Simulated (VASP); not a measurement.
# TaCo (Pm-3m) in VASP: relaxation of volume and atoms at fixed shape with r2SCAN

Aim: the relaxation of volume and atoms at fixed shape of TaCo with r2SCAN.

All numbers are computed with VASP 6.6.1; they aren't measurements. Logs are shortened: lines on timing, memory, paths and dates and some standing lists are left out, and cuts for length are marked.

### 1 The cell of the first run

The structure is cubic, space group Pm-3m (No. 221). Conventional cell: a = 3.068 Å, b = 3.068 Å, c = 3.068 Å, α = 90.00°, β = 90.00°, γ = 90.00°. Within 3.5 Å of Ta (site symmetry m-3m) lie 8 Co at 2.66 Å and 6 Ta at 3.07 Å. Co (site symmetry m-3m) has 8 Ta at 2.66 Å and 6 Co at 3.07 Å within 3.5 Å.

### 2 Relaxation of volume and atoms at fixed shape, r2SCAN, collinear spin, ferromagnetic start

The input, POSCAR:

```
TaCo
1.0
    3.0683990000      0.0000000000      0.0000000000
    0.0000000000      3.0683990000      0.0000000000
    0.0000000000      0.0000000000      3.0683990000
Ta Co
1 1
Direct
    0.0000000000      0.0000000000      0.0000000000
    0.5000000000      0.5000000000      0.5000000000
```

The input, INCAR.step1:

```
PREC = Accurate ; ENCUT = 600
ISMEAR = -1 ; SIGMA = 0.05
LREAL = False ; LASPH = True
NELM = 150 ; ISPIN = 2
MAGMOM = 0 2.5 ; LMAXMIX = 4
GGA = PE ; ALGO = Normal
EDIFF = 1E-4 ; LWAVE = True
LCHARG = False
```

The input, INCAR.step2:

```
PREC = Accurate ; ENCUT = 600
EDIFF = 1E-6 ; ISMEAR = -1
SIGMA = 0.05 ; LREAL = False
LASPH = True ; NELM = 150
ALGO = Normal ; ISIF = 8
LWAVE = False ; LCHARG = False
ISPIN = 2 ; MAGMOM = 0 2.5
LORBIT = 11 ; LMAXMIX = 4
METAGGA = R2SCAN ; LMIXTAU = True
IBRION = 2 ; NSW = 80
EDIFFG = -0.02 ; ISTART = 1
```

The input, KPOINTS:

```
Automatic mesh
0
Gamma
  7 7 7
```

Potentials or basis: VASP PAW PBE potentials, release 64 (Ta_pv, Co).

On the command line:

```console
> cat potpaw_PBE.64/Ta_pv/POTCAR potpaw_PBE.64/Co/POTCAR > POTCAR
> cp INCAR.step1 INCAR
> mpirun -np 1 vasp_std > vasp.out
> cp INCAR.step2 INCAR
> mpirun -np 1 vasp_std > vasp.out
```

OUTCAR:

```text
PREC = Accurate
   ENCUT = 600
   EDIFF = 1E-6
   ISMEAR = -1
   LREAL = False
   LASPH = True
   NELM = 150
   ISIF = 8
   ISPIN = 2
   LORBIT = 11
   METAGGA = R2SCAN
   IBRION = 2
   NSW = 80
   EDIFFG = -0.02
   ISTART = 1

 ion  position               nearest neighbor table
   1  0.000  0.000  0.000-   2 2.66   2 2.66   2 2.66   2 2.66   2 2.66   2 2.66   2 2.66   2 2.66

   2  0.500  0.500  0.500-   1 2.66   1 2.66   1 2.66   1 2.66   1 2.66   1 2.66   1 2.66   1 2.66

  LATTYP: Found a simple cubic cell.
 ALAT       =     3.0683990000

  Lattice vectors:

 A1 = (   3.0683990000,   0.0000000000,   0.0000000000)
 A2 = (   0.0000000000,   3.0683990000,   0.0000000000)
 A3 = (   0.0000000000,   0.0000000000,   3.0683990000)

Analysis of symmetry for initial positions (statically):
=====================================================================
 Subroutine PRICEL returns:
 Original cell was already a primitive cell.

 Routine SETGRP: Setting up the symmetry group for a
 simple cubic supercell.

 Subroutine GETGRP returns: Found 48 space group operations
 (whereof 48 operations were pure point group operations)
 out of a pool of 48 trial point group operations.

The static configuration has the point symmetry O_h .

Analysis of symmetry for dynamics (positions and initial velocities):
=====================================================================
 Subroutine PRICEL returns:
 Original cell was already a primitive cell.

 Routine SETGRP: Setting up the symmetry group for a
 simple cubic supercell.

 Subroutine GETGRP returns: Found 48 space group operations
 (whereof 48 operations were pure point group operations)
 out of a pool of 48 trial point group operations.

The dynamic configuration has the point symmetry O_h .

Analysis of structural, dynamic, and magnetic symmetry:
=====================================================================
 Subroutine PRICEL returns:
 Original cell was already a primitive cell.

 Routine SETGRP: Setting up the symmetry group for a
 simple cubic supercell.

 Subroutine GETGRP returns: Found 48 space group operations
 (whereof 48 operations were pure point group operations)
 out of a pool of 48 trial point group operations.

The overall configuration has the point symmetry O_h .

 Subroutine INISYM returns: Found 48 space group operations
 (whereof 48 operations are pure point group operations),
 and found     1 'primitive' translations

----------------------------------------------------------------------------------------

                                     Primitive cell

  volume of cell :      28.8892

  direct lattice vectors                    reciprocal lattice vectors
     3.068399000  0.000000000  0.000000000     0.325902857  0.000000000  0.000000000
     0.000000000  3.068399000  0.000000000     0.000000000  0.325902857  0.000000000
     0.000000000  0.000000000  3.068399000     0.000000000  0.000000000  0.325902857

  length of vectors
     3.068399000  3.068399000  3.068399000     0.325902857  0.325902857  0.325902857

  position of ions in fractional coordinates (direct lattice)
     0.000000000  0.000000000  0.000000000
     0.500000000  0.500000000  0.500000000

  ion indices of the primitive-cell ions
   primitive index   ion index
                 1           1
                 2           2

----------------------------------------------------------------------------------------

 KPOINTS: Automatic mesh

Automatic generation of k-mesh.
 Grid dimensions read from file:
 generate k-points for:    7    7    7

 Generating k-lattice:

  Cartesian coordinates                     Fractional coordinates (reciprocal lattice)
     0.046557551  0.000000000  0.000000000     0.142857143  0.000000000  0.000000000
     0.000000000  0.046557551  0.000000000     0.000000000  0.142857143  0.000000000
     0.000000000  0.000000000  0.046557551     0.000000000  0.000000000  0.142857143

  Length of vectors
     0.046557551  0.046557551  0.046557551

  Shift w.r.t. Gamma in fractional coordinates (k-lattice)
     0.000000000  0.000000000  0.000000000

 Subroutine IBZKPT returns following result:
 ===========================================

 Found     20 irreducible k-points:

 Following reciprocal coordinates:
            Coordinates               Weight
  0.000000  0.000000  0.000000      1.000000
  0.142857  0.000000  0.000000      6.000000
  0.285714  0.000000  0.000000      6.000000
  0.428571  0.000000  0.000000      6.000000
  0.142857  0.142857  0.000000     12.000000
  0.285714  0.142857  0.000000     24.000000
[... 12 lines left out ...]
  0.428571  0.428571  0.285714     24.000000
  0.428571  0.428571  0.428571      8.000000
   k-points           NKPTS =     20   k-points in BZ     NKDIM =     20   number of bands    NBANDS=     15
   number of dos      NEDOS =    301   number of ions     NIONS =      2
   total plane-waves  NPLWV =  21952
   dimension x,y,z NGX =    28 NGY =   28 NGZ =   28
   dimension x,y,z NGXF=    56 NGYF=   56 NGZF=   56
   ions per type =               1   1
   NGX,Y,Z   is equivalent  to a cutoff of  15.17, 15.17, 15.17 a.u.
   NGXF,Y,Z  is equivalent  to a cutoff of  30.34, 30.34, 30.34 a.u.
 SYSTEM =  unknown system
   PREC   = accura    normal or accurate (medium, high low for compatibility)
   ISTART =      1    job   : 0-new  1-cont  2-samecut
   ICHARG =      0    charge: 1-file 2-atom 10-const
   ISPIN  =      2    spin polarized calculation?
   LNONCOLLINEAR =      F non collinear calculations
   LSORBIT =      F    spin-orbit coupling
   LASPH  =      T    aspherical Exc in radial PAW
   ENCUT  =  600.0 eV  44.10 Ry    6.64 a.u.   6.13  6.13  6.13*2*pi/ulx,y,z
   NELM   =    150;   NELMIN=  2; NELMDL=  0     # of ELM steps
   EDIFF  = 0.1E-05   stopping-criterion for ELM
   LREAL  =      F    real-space projection
   EDIFFG = -.2E-01   stopping-criterion for IOM
   NSW    =     80    number of steps for IOM
   IBRION =      2    ionic relax: 0-MD 1-quasi-New 2-CG
   NFREE  =      1    steps in history (QN), initial steepest desc. (CG)
   ISIF   =      8    stress and relaxation
   ISYM   =      2    0-nonsym 1-usesym 2-fastsym
   POTIM  = 0.5000    time-step for ionic-motion
   TEBEG  =    0.0;   TEEND  =   0.0 temperature during run
   PSTRESS=    0.0 pullay stress
   NELECT =      20.0000    total number of electrons
   NUPDOWN=      -1.0000    fix difference up-down
   EMIN   =  10.00;   EMAX   =-10.00  energy-range for DOS
   EFERMI =   0.00;   METHOD = LEGACY
   ISMEAR =    -1;   SIGMA  =   0.05  broadening in eV -4-tet -1-fermi 0-gaus
   EFERMI_NEDOS =   21; number of points for ismear=-14 and -15
   IALGO  =     38    algorithm
   IMIX   =      4    mixing-type and parameters
     AMIX     =   0.40;   BMIX     =  1.00
     AMIX_MAG =   1.60;   BMIX_MAG =  1.00
  volume/ion in A,a.u.               =      14.44        97.48
  Fermi-wavevector in a.u.,A,eV,Ry     =   1.448237  2.736771 28.536732  2.097391
  Thomas-Fermi vector in A             =   2.566101
   LORBIT       =     11    0 simple, 1 ext, 2 COOP (PROOUT), +10 PAW based schemes
   METAGGA = R2SCAN    functional components
   LHFCALC =     F    Hartree Fock is set to
   AEXX    =    0.0000 exact exchange contribution
   IVDW    =     0    specifies the selected vdW correction
   LEPSILON=     F    determine dielectric tensor
   LRPA    =     F    only Hartree local field effects (RPA)
 conjugate gradient relaxation of ions
 spin polarized calculation
  energy-cutoff  :      600.00
  volume of cell :       28.89
 maximum number of plane-waves:       974
 NGX is ok and might be reduce to    28
   NGX = 13   NGY = 13   NGZ = 13

--------------------------------------- Ionic step        1  -------------------------------------------

 number of electron      20.0000003 magnetization       1.8251533

 Free energy of the ion-electron system (eV)
  ---------------------------------------------------
  ext. energy  EPLUGINS =         0.00000000
  ---------------------------------------------------
  free energy    TOTEN  =       -62.22112220 eV

  energy without entropy =      -62.21536422  energy(sigma->0) =      -62.21824321

------------------------ aborting loop because EDIFF is reached ----------------------------------------

  FORCE on cell =-STRESS in cart. coord.  units (eV):
  Direction    XX          YY          ZZ          XY          YZ          ZX
  --------------------------------------------------------------------------------------
  -------------------------------------------------------------------------------------
  Total        0.1600607      0.1600607      0.1600607      0.0000000     -0.0000000     -0.0000000
  in kB        8.8768665      8.8768665      8.8768665      0.0000000     -0.0000000     -0.0000000
  external PRESSURE =       8.8768665 kB  Pullay stress =       0.0000000 kB

 VOLUME and BASIS-vectors are now :
 -----------------------------------------------------------------------------
  energy-cutoff  :      600.00
  volume of cell :       28.89
      direct lattice vectors                 reciprocal lattice vectors
     3.068399000  0.000000000  0.000000000     0.325902857  0.000000000  0.000000000
     0.000000000  3.068399000  0.000000000     0.000000000  0.325902857  0.000000000
     0.000000000  0.000000000  3.068399000     0.000000000  0.000000000  0.325902857
[... 37 lines left out ...]
 POSITION                                       TOTAL-FORCE (eV/Angst)
 -----------------------------------------------------------------------------------
      0.00000      0.00000      0.00000         0.000000      0.000000      0.000000
      1.54012      1.54012      1.54012         0.000000      0.000000      0.000000
 -----------------------------------------------------------------------------------
    total drift:                                0.000000      0.000000      0.000000

  FREE ENERGIE OF THE ION-ELECTRON SYSTEM (eV)
  ---------------------------------------------------
  free  energy   TOTEN  =       -62.2202679657 eV

  energy  without entropy=      -62.2146095124  energy(sigma->0) =      -62.21743874

--------------------------------------- Ionic step        3  -------------------------------------------

 number of electron      20.0000002 magnetization       1.8259154

 Free energy of the ion-electron system (eV)
  ---------------------------------------------------
  ext. energy  EPLUGINS =         0.00000000
  ---------------------------------------------------
  free energy    TOTEN  =       -62.22143446 eV

  energy without entropy =      -62.21571278  energy(sigma->0) =      -62.21857362

 E-fermi :   7.6214     XC(G=0): -14.0824

 val. band max:        7.5634150783   @ k =   0.2857   0.2857   0.0000
 cond. band min:       7.6287114354   @ k =   0.4286   0.2857   0.0000
 fundamental gap:      0.0652963571
 Fermi energy:         7.6213714094

 spin component 1

 k-point     1 :       0.0000    0.0000    0.0000
  band No.  band energies     occupation
      1     -27.9024      1.00000
      2     -27.9024      1.00000
      3     -27.9024      1.00000
      4      -1.6275      1.00000
      5       2.0944      1.00000
      6       2.0945      1.00000
      7       4.9343      1.00000
      8       4.9343      1.00000
      9       4.9343      1.00000
     10       7.1026      0.99997
     11       7.1026      0.99997
     12      11.9730      0.00000
     13      11.9730      0.00000
     14      11.9730      0.00000
     15      16.0801      0.00000
[... 325 lines left out ...]
 k-point    20 :       0.4286    0.4286    0.4286
  band No.  band energies     occupation
      1     -28.2416      1.00000
      2     -28.2407      1.00000
      3     -28.2407      1.00000
      4       3.8050      1.00000
      5       4.0170      1.00000
      6       4.0170      1.00000
      7       4.3383      1.00000
      8       4.3384      1.00000
      9       4.5254      1.00000
     10       5.2309      1.00000
     11       5.2310      1.00000
     12      12.2585      0.00000
     13      12.2585      0.00000
     14      13.7195      0.00000
     15      14.0706      0.00000
 Fermi energy:         7.6213714094

 spin component 2

 k-point     1 :       0.0000    0.0000    0.0000
  band No.  band energies     occupation
      1     -27.7484      1.00000
      2     -27.7484      1.00000
      3     -27.7484      1.00000
      4      -1.6922      1.00000
      5       3.6765      1.00000
      6       3.6769      1.00000
      7       5.9989      1.00000
      8       5.9995      1.00000
      9       5.9995      1.00000
     10       9.6408      0.00000
     11       9.6411      0.00000
     12      12.2414      0.00000
     13      12.2414      0.00000
     14      12.2414      0.00000
     15      16.2284      0.00000
[... 362 lines left out ...]
 POSITION                                       TOTAL-FORCE (eV/Angst)
 -----------------------------------------------------------------------------------
      0.00000      0.00000      0.00000         0.000000      0.000000      0.000000
      1.53621      1.53621      1.53621         0.000000      0.000000      0.000000
 -----------------------------------------------------------------------------------
    total drift:                                0.000000      0.000000      0.000000

  FREE ENERGIE OF THE ION-ELECTRON SYSTEM (eV)
  ---------------------------------------------------
  free  energy   TOTEN  =       -62.2214344616 eV

  energy  without entropy=      -62.2157127764  energy(sigma->0) =      -62.21857362

 reached required accuracy - stopping structural energy minimisation

 total charge

# of ion       s       p       d       tot
------------------------------------------
    1        0.378   6.219   2.244   8.842
    2        0.544   0.572   7.219   8.335
--------------------------------------------------
tot          0.922   6.792   9.463  17.177

 magnetization (x)

# of ion       s       p       d       tot
------------------------------------------
    1       -0.001  -0.012   0.192   0.179
    2        0.041   0.008   1.622   1.671
--------------------------------------------------
tot          0.041  -0.005   1.814   1.851
```

Run time: 2.8 min. Hardware: 1 thread of Intel Xeon Platinum 8488C (Sapphire Rapids), shared host; peak memory 0.19 GiB.

What came out:

```yaml
Free_energy: -62.2214 eV
Relaxed_volume: 14.50 Å³/atom
Relaxed_cell: a = 3.072 Å, b = 3.072 Å, c = 3.072 Å, α = 90.00°, β = 90.00°, γ = 90.00°
Space_group_after_relaxing_to_0.1_Å: Pm-3m (No. 221)
Energy_gained_by_relaxing: 0.2 meV/atom
Ionic_steps: 3
Pressure_after_relaxing: 0.0 GPa
Net_moment: 1.83 μB per cell
Site_moments: Ta +0.18; Co +1.67 μB
Valence_electrons_inside_the_program's_atomic_spheres: Ta 8.84; Co 8.34
```

The path:
| step | energy change (eV) | largest force (eV/Å) | pressure (GPa) | volume (Å³) |
| --- | --- | --- | --- | --- |
| 1 | 0.0000 | 0.0000 | 0.89 | 28.89 |
| 2 | 0.0009 | 0.0000 | -1.67 | 29.23 |
| 3 | -0.0003 | 0.0000 | -0.01 | 29.00 |

Final structure:
```xyz
2
Lattice="3.0724 0.0000 0.0000 0.0000 3.0724 0.0000 0.0000 0.0000 3.0724" Properties=species:S:1:pos:R:3 pbc="T T T"
Ta    0.0000    0.0000    0.0000
Co    1.5362    1.5362    1.5362
```

Caveat: the PAW data sets were made with another functional, which shifts forces and pressure a little; spin-orbit coupling is left out, which moves the levels of the heavy elements.
